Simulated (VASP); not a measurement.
Here is a VASP 6.6.1 calculation.

INCAR

```
ALGO     = Normal         # electronic algorithm
EDIFF    = 1E-8           # SCF threshold, eV
ENCUT    = 520            # plane-wave cutoff, eV
GGA      = PS             # functional
ISIF     = 2              # what is computed and relaxed
ISMEAR   = -1             # smearing method
LASPH    = True           # aspherical terms in the spheres
LCHARG   = False          # write CHGCAR
LEFG     = True         
LREAL    = False          # projectors in reciprocal space
LWAVE    = False          # write WAVECAR
NBANDS   = 20             # bands
NELM     = 100            # most SCF steps
PREC     = Accurate       # precision mode
SIGMA    = 0.05           # smearing width, eV
```

Contents of KPOINTS:

```
k-points
0
Gamma
  11 11 11
```

The input POSCAR:

```
Y2C
1.0
    1.7879240823      1.0322584502      5.9070711604
   -1.7879240823      1.0322584502      5.9070711604
    0.0000000000     -2.0645169004      5.9070711604
Y C
2 1
Direct
    0.2579300000      0.2579300000      0.2579300000
    0.7420700000      0.7420700000      0.7420700000
    0.0000000000      0.0000000000      0.0000000000
```

Potentials or basis: VASP PAW PBE potentials, release 64 (Y_sv, C).

Launch:

```console
$ cat potpaw_PBE.64/Y_sv/POTCAR potpaw_PBE.64/C/POTCAR > POTCAR
$ mpirun -np 1 vasp_std > vasp.out
```

Problem. What does it give for the pressure?

Solution. 0.4 GPa.

Problem. What does it give for the band gap on the k mesh?

Solution. Zero (bands 13 and 14 overlap by 0.32 eV).

Problem. Predict the largest force.

Solution. 0.237 eV/Å.

Electric field gradients, principal values (V/Å²):
```tsv
atom	least	middle	greatest (by size)
1 Y	8.199	8.199	-16.397
2 Y	8.199	8.199	-16.397
3 C	-3.681	-3.681	7.362
```

Caveat: without QUAD_EFG the Cq values of the log hold for a quadrupole moment of 1 mb, not for the nuclei; the PAW data sets were made with another functional, which shifts forces and pressure a little.

The VASP run behind this (3 atoms in its input) took 4.8 min on one MPI rank of Intel Xeon 6975P-C (Granite Rapids). The host was shared with other jobs.
